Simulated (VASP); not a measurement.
# CuSi31 (a cell with a defect) in VASP: notebook, part 2 of 2

VASP 6.6.1.

### Step 4. Single point, PBE, collinear spin

INCAR

```
  PREC = Accurate
  ENCUT = 520
  EDIFF = 1E-6
  ISMEAR = 0
  SIGMA = 0.01
  LREAL = Auto
  LASPH = True
  NELM = 200
  ALGO = Normal
  ISIF = 2
  LWAVE = False
  LCHARG = True
  ISPIN = 2
  MAGMOM = 0.02 0.02 -0.02 -0.02 0.01 0.02 -0.13 0.02 0.02 0.11 0.11 0.02 0.01 -0.02 0 0.11 0.01 0 0.01 -0.01 0.02 0.02 0 0 0.01 0.02 0.02 0.02 -0.01 -0.01 0.02 0.1
  LORBIT = 11
  NUPDOWN = 1.0
  LMAXMIX = 4
  GGA = PE
  LELF = True
  LVHAR = True
  NBANDS = 94
  GGA_COMPAT = False
```

KPOINTS

```
Automatic mesh
0
Gamma
  1 1 1
  0.25 0.25 0.25
```

POSCAR

```
CuSi31
1.0
   -5.4697269700      5.4697269700      5.4697269700
    5.4697269700     -5.4697269700      5.4697269700
    5.4697269700      5.4697269700     -5.4697269700
Si Cu
31 1
Direct
    0.0010133993      0.0012077988      0.2505378506
    0.0017772714      0.2516963761      0.0015632166
   -0.0010888905      0.5005897075      0.7499905796
   -0.0005953463      0.7503477363      0.5000236834
    0.2503028203      0.0011810020      0.0007005191
    0.2503327189      0.2507929612      0.7497183344
    0.2517072118      0.5014291501      0.5025060843
    0.2505895601      0.7495513203      0.2504828375
    0.5003595797      0.0004127076      0.7499989032
    0.4995022634      0.2517357733      0.4994295073
    0.5016249174      0.5003586014      0.2519799141
    0.5002141878      0.7505708312      0.0000363074
    0.7498700589      0.0000197230      0.5002422023
    0.7500756716      0.2509432317      0.2503484582
    0.7500762410      0.5007231189     -0.0009994531
    0.7478226081      0.7496585103      0.7486362310
    0.0001129728      0.0006514870      0.5000844899
    0.0017017411      0.2515525961      0.2513611050
    0.0001523228      0.5006047928      0.0001379888
   -0.0012735831      0.7502956990      0.7496646695
    0.2505702266      0.0003379760      0.2503942709
    0.2513385871      0.2514285773      0.0009101463
    0.2497458306      0.5007868143      0.7507520404
    0.2504551629      0.7502801407      0.5005535420
    0.5001103401      0.0006002478      0.0000421936
    0.5000814218      0.2509719708      0.7492925336
    0.5005026903      0.7496625100      0.2505102827
    0.7506506517      0.0009850526      0.7506920415
    0.7493479552      0.2506444025      0.4998897159
    0.7502646623      0.5005534918      0.2493452803
    0.7498641213      0.7506210304     -0.0005603069
    0.5002147899      0.5003544178      0.4990884345
```

Potentials or basis: VASP PAW PBE potentials, release 64 (Si, Cu).

Started as:

```
> cat potpaw_PBE.64/Si/POTCAR potpaw_PBE.64/Cu/POTCAR > POTCAR
> mpirun -np 1 vasp_std > vasp.out
```

OUTCAR:

```text
PREC = Accurate
   ENCUT = 520
   EDIFF = 1E-6
   ISMEAR = 0
   LREAL = Auto
   LASPH = True
   NELM = 200
   ISIF = 2
   ISPIN = 2
   LORBIT = 11
   NUPDOWN = 1.0
   GGA = PE

 ion  position               nearest neighbor table
   1  0.001  0.001  0.251-  18 2.37  21 2.37  17 2.37  31 2.38
   2  0.002  0.252  0.002-  22 2.37  18 2.37  19 2.37  28 2.38
   3  0.999  0.501  0.750-  19 2.37  29 2.37  20 2.37  23 2.37
   4  0.999  0.750  0.500-  30 2.37  20 2.37  17 2.37  24 2.38
   5  0.250  0.001  0.001-  22 2.37  21 2.37  25 2.37  20 2.38
   6  0.250  0.251  0.750-  26 2.37  23 2.37  17 2.37  22 2.37
[... 24 lines left out ...]
  31  0.750  0.751  0.999-  16 2.37  15 2.37  12 2.37   1 2.38
  32  0.500  0.500  0.499-  11 2.35  10 2.35  16 2.36   7 2.37

  LATTYP: Found a body centered cubic cell.
 ALAT       =    10.9394539400

  Lattice vectors:

 A1 = (  -5.4697269700,   5.4697269700,   5.4697269700)
 A2 = (   5.4697269700,  -5.4697269700,   5.4697269700)
 A3 = (   5.4697269700,   5.4697269700,  -5.4697269700)

Analysis of symmetry for initial positions (statically):
=====================================================================
 Subroutine PRICEL returns:
 Original cell was already a primitive cell.

 Routine SETGRP: Setting up the symmetry group for a
 body centered cubic supercell.

 Subroutine GETGRP returns: Found  1 space group operations
 (whereof  1 operations were pure point group operations)
 out of a pool of 48 trial point group operations.

The static configuration has the point symmetry C_1 .

Analysis of symmetry for dynamics (positions and initial velocities):
=====================================================================
 Subroutine PRICEL returns:
 Original cell was already a primitive cell.

 Routine SETGRP: Setting up the symmetry group for a
 body centered cubic supercell.

 Subroutine GETGRP returns: Found  1 space group operations
 (whereof  1 operations were pure point group operations)
 out of a pool of 48 trial point group operations.

The dynamic configuration has the point symmetry C_1 .

Analysis of structural, dynamic, and magnetic symmetry:
=====================================================================
 Subroutine PRICEL returns:
 Original cell was already a primitive cell.

 Routine SETGRP: Setting up the symmetry group for a
 body centered cubic supercell.

 Subroutine GETGRP returns: Found  1 space group operations
 (whereof  1 operations were pure point group operations)
 out of a pool of 48 trial point group operations.

The overall configuration has the point symmetry C_1 .

 Subroutine INISYM returns: Found  1 space group operations
 (whereof  1 operations are pure point group operations),
 and found     1 'primitive' translations

----------------------------------------------------------------------------------------

                                     Primitive cell

  volume of cell :     654.5713

  direct lattice vectors                    reciprocal lattice vectors
    -5.469726970  5.469726970  5.469726970     0.000000000  0.091412241  0.091412241
     5.469726970 -5.469726970  5.469726970     0.091412241  0.000000000  0.091412241
     5.469726970  5.469726970 -5.469726970     0.091412241  0.091412241  0.000000000
[... 131 lines left out ...]
   NELECT =     135.0000    total number of electrons
   NUPDOWN=       1.0000    fix difference up-down
   EMIN   =  10.00;   EMAX   =-10.00  energy-range for DOS
   EFERMI =   0.00;   METHOD = LEGACY
   ISMEAR =     0;   SIGMA  =   0.01  broadening in eV -4-tet -1-fermi 0-gaus
   EFERMI_NEDOS =   21; number of points for ismear=-14 and -15
   IALGO  =     38    algorithm
   IMIX   =      4    mixing-type and parameters
     AMIX     =   0.40;   BMIX     =  1.00
     AMIX_MAG =   1.60;   BMIX_MAG =  1.00
  volume/ion in A,a.u.               =      20.46       138.04
  Fermi-wavevector in a.u.,A,eV,Ry     =   0.967239  1.827817 12.728947  0.935551
  Thomas-Fermi vector in A             =   2.097108
   LORBIT       =     11    0 simple, 1 ext, 2 COOP (PROOUT), +10 PAW based schemes
   GGA     = PE    functional components
   LHFCALC =     F    Hartree Fock is set to
   AEXX    =    0.0000 exact exchange contribution
   IVDW    =     0    specifies the selected vdW correction
   LEPSILON=     F    determine dielectric tensor
   LRPA    =     F    only Hartree local field effects (RPA)
 spin polarized calculation
 Gauss-broadening in eV      SIGMA  =   0.01
  energy-cutoff  :      520.00
  volume of cell :      654.57
 maximum number of plane-waves:     17604
 NGX is ok and might be reduce to    70
   NGX = 35   NGY = 35   NGZ = 35

 number of electron     135.0000015 magnetization       0.9999778

 Free energy of the ion-electron system (eV)
  ---------------------------------------------------
  ext. energy  EPLUGINS =         0.00000000
  ---------------------------------------------------
  free energy    TOTEN  =      -167.37347049 eV

  energy without entropy =     -167.37347049  energy(sigma->0) =     -167.37347049

 E-fermi :   5.7088     XC(G=0):  -9.3244

 val. band max:        5.6347200748   @ k =   0.2500   0.2500   0.2500
 cond. band min:       5.8354311978   @ k =   0.2500   0.2500   0.2500
 fundamental gap:      0.2007111230
 Fermi energy:         5.6520403336

 spin component 1

 k-point     1 :       0.2500    0.2500    0.2500
  band No.  band energies     occupation
      1      -5.5159      1.00000
      2      -5.5150      1.00000
      3      -5.4992      1.00000
      4      -5.2525      1.00000
      5      -3.6583      1.00000
      6      -3.6554      1.00000
[... 71 lines left out ...]
     78       7.2558      0.00000
     79       7.2657      0.00000
 Fermi energy:         5.7088416690

 spin component 2

 k-point     1 :       0.2500    0.2500    0.2500
  band No.  band energies     occupation
      1      -5.5028      1.00000
      2      -5.4842      1.00000
      3      -5.4830      1.00000
      4      -5.2176      1.00000
      5      -3.6442      1.00000
      6      -3.6402      1.00000
[... 71 lines left out ...]
     78       7.2806      0.00000
     79       7.2837      0.00000
 [bands above 79 left out]

------------------------ aborting loop because EDIFF is reached ----------------------------------------

  FORCE on cell =-STRESS in cart. coord.  units (eV):
  Direction    XX          YY          ZZ          XY          YZ          ZX
  --------------------------------------------------------------------------------------
  -------------------------------------------------------------------------------------
  Total        0.6745538     -0.4344325      0.3188778      0.1024446     -0.3039455     -0.3747905
  in kB        1.6510880     -1.0633492      0.7805089      0.2507510     -0.7439596     -0.9173651
  external PRESSURE =       0.4560826 kB  Pullay stress =       0.0000000 kB

 VOLUME and BASIS-vectors are now :
 -----------------------------------------------------------------------------
  energy-cutoff  :      520.00
  volume of cell :      654.57
      direct lattice vectors                 reciprocal lattice vectors
    -5.469726970  5.469726970  5.469726970     0.000000000  0.091412241  0.091412241
     5.469726970 -5.469726970  5.469726970     0.091412241  0.000000000  0.091412241
     5.469726970  5.469726970 -5.469726970     0.091412241  0.091412241  0.000000000

 POSITION                                       TOTAL-FORCE (eV/Angst)
 -----------------------------------------------------------------------------------
      1.37144      1.36931     -1.35822        -0.001110      0.000612     -0.002493
      1.37554     -1.35844      1.37788        -0.001390     -0.004197     -0.002318
      1.37656      6.82793      4.09962        -0.001933      0.001041      0.000418
      1.37272      4.09727      6.83567        -0.002692      0.000946      0.002299
     -1.35880      1.36646      1.37172        -0.004907      0.000488     -0.004026
      4.10327      4.09824     -1.35973         0.003403      0.003752     -0.000598
[... 24 lines left out ...]
      5.47080      5.46252      2.74058         0.000526      0.002165      0.002114
      2.73064      2.72911      2.74296         0.001010      0.007395     -0.001450
 -----------------------------------------------------------------------------------
    total drift:                                0.004163     -0.008175      0.003982

  FREE ENERGIE OF THE ION-ELECTRON SYSTEM (eV)
  ---------------------------------------------------
  free  energy   TOTEN  =      -167.3734704911 eV

  energy  without entropy=     -167.3734704911  energy(sigma->0) =     -167.37347049

 total charge

# of ion       s       p       d       tot
------------------------------------------
    1        0.742   0.937   0.000   1.679
    2        0.742   0.937   0.000   1.679
    3        0.742   0.938   0.000   1.680
    4        0.742   0.937   0.000   1.679
    5        0.742   0.936   0.000   1.678
    6        0.742   0.938   0.000   1.680
[... 24 lines left out ...]
   31        0.743   0.934   0.000   1.677
   32        0.505   0.412   9.109  10.027
--------------------------------------------------
tot         23.593  29.283   9.109  61.985

 magnetization (x)

# of ion       s       p       d       tot
------------------------------------------
    1        0.001   0.017   0.000   0.018
    2        0.001   0.017   0.000   0.018
    3       -0.001  -0.012   0.000  -0.013
    4       -0.001  -0.012   0.000  -0.013
    5        0.000   0.004   0.000   0.004
    6        0.001   0.016   0.000   0.018
[... 24 lines left out ...]
   31        0.001   0.017   0.000   0.018
   32       -0.001   0.064   0.051   0.114
--------------------------------------------------
tot          0.027   0.381   0.051   0.459
```

It took 12 min on 1 thread of Intel Xeon 8259CL, shared host; peak memory 0.94 GiB.

Results:

```yaml
Free_energy: -167.3735 eV
Pressure: 0.0 GPa
Largest_force: 0.040 eV/Å
Net_moment: 1.00 μB per cell
Site_moments: Si +0.02, -0.01, +0.00, -0.12, +0.10, +0.01 (each value once); Cu +0.11 μB
Valence_electrons_inside_the_program's_atomic_spheres: Si 1.68, 1.66 (each value once); Cu 10.03
```

Forces on the atoms (eV/Å):
```
Si  -0.001  0.001 -0.002
Si  -0.001 -0.004 -0.002
Si  -0.002  0.001  0.000
Si  -0.003  0.001  0.002
Si  -0.005  0.000 -0.004
Si   0.003  0.004 -0.001
Si   0.011 -0.032 -0.021
Si   0.003 -0.001  0.005
Si   0.002  0.000  0.000
Si  -0.015  0.015 -0.011
Si  -0.014 -0.027  0.016
Si  -0.001 -0.002 -0.002
Si  -0.001 -0.001  0.002
Si  -0.001  0.003  0.003
Si   0.000  0.001 -0.005
Si   0.009  0.019  0.015
Si   0.001 -0.002  0.002
Si   0.003  0.005  0.001
Si   0.002  0.000  0.002
Si   0.002  0.000 -0.002
Si   0.003 -0.006  0.001
Si   0.002  0.005  0.000
Si   0.003  0.001  0.001
Si  -0.001  0.003 -0.001
Si   0.004  0.001  0.002
Si  -0.004  0.003  0.001
Si  -0.004  0.004  0.000
Si   0.000 -0.004 -0.001
Si   0.002  0.003 -0.003
Si   0.001 -0.001  0.001
Si   0.001  0.002  0.002
Cu   0.001  0.007 -0.001
```

Caveat: the k points lie up to 0.81 Å⁻¹ apart; the total moment is fixed, so each spin has its own Fermi level.
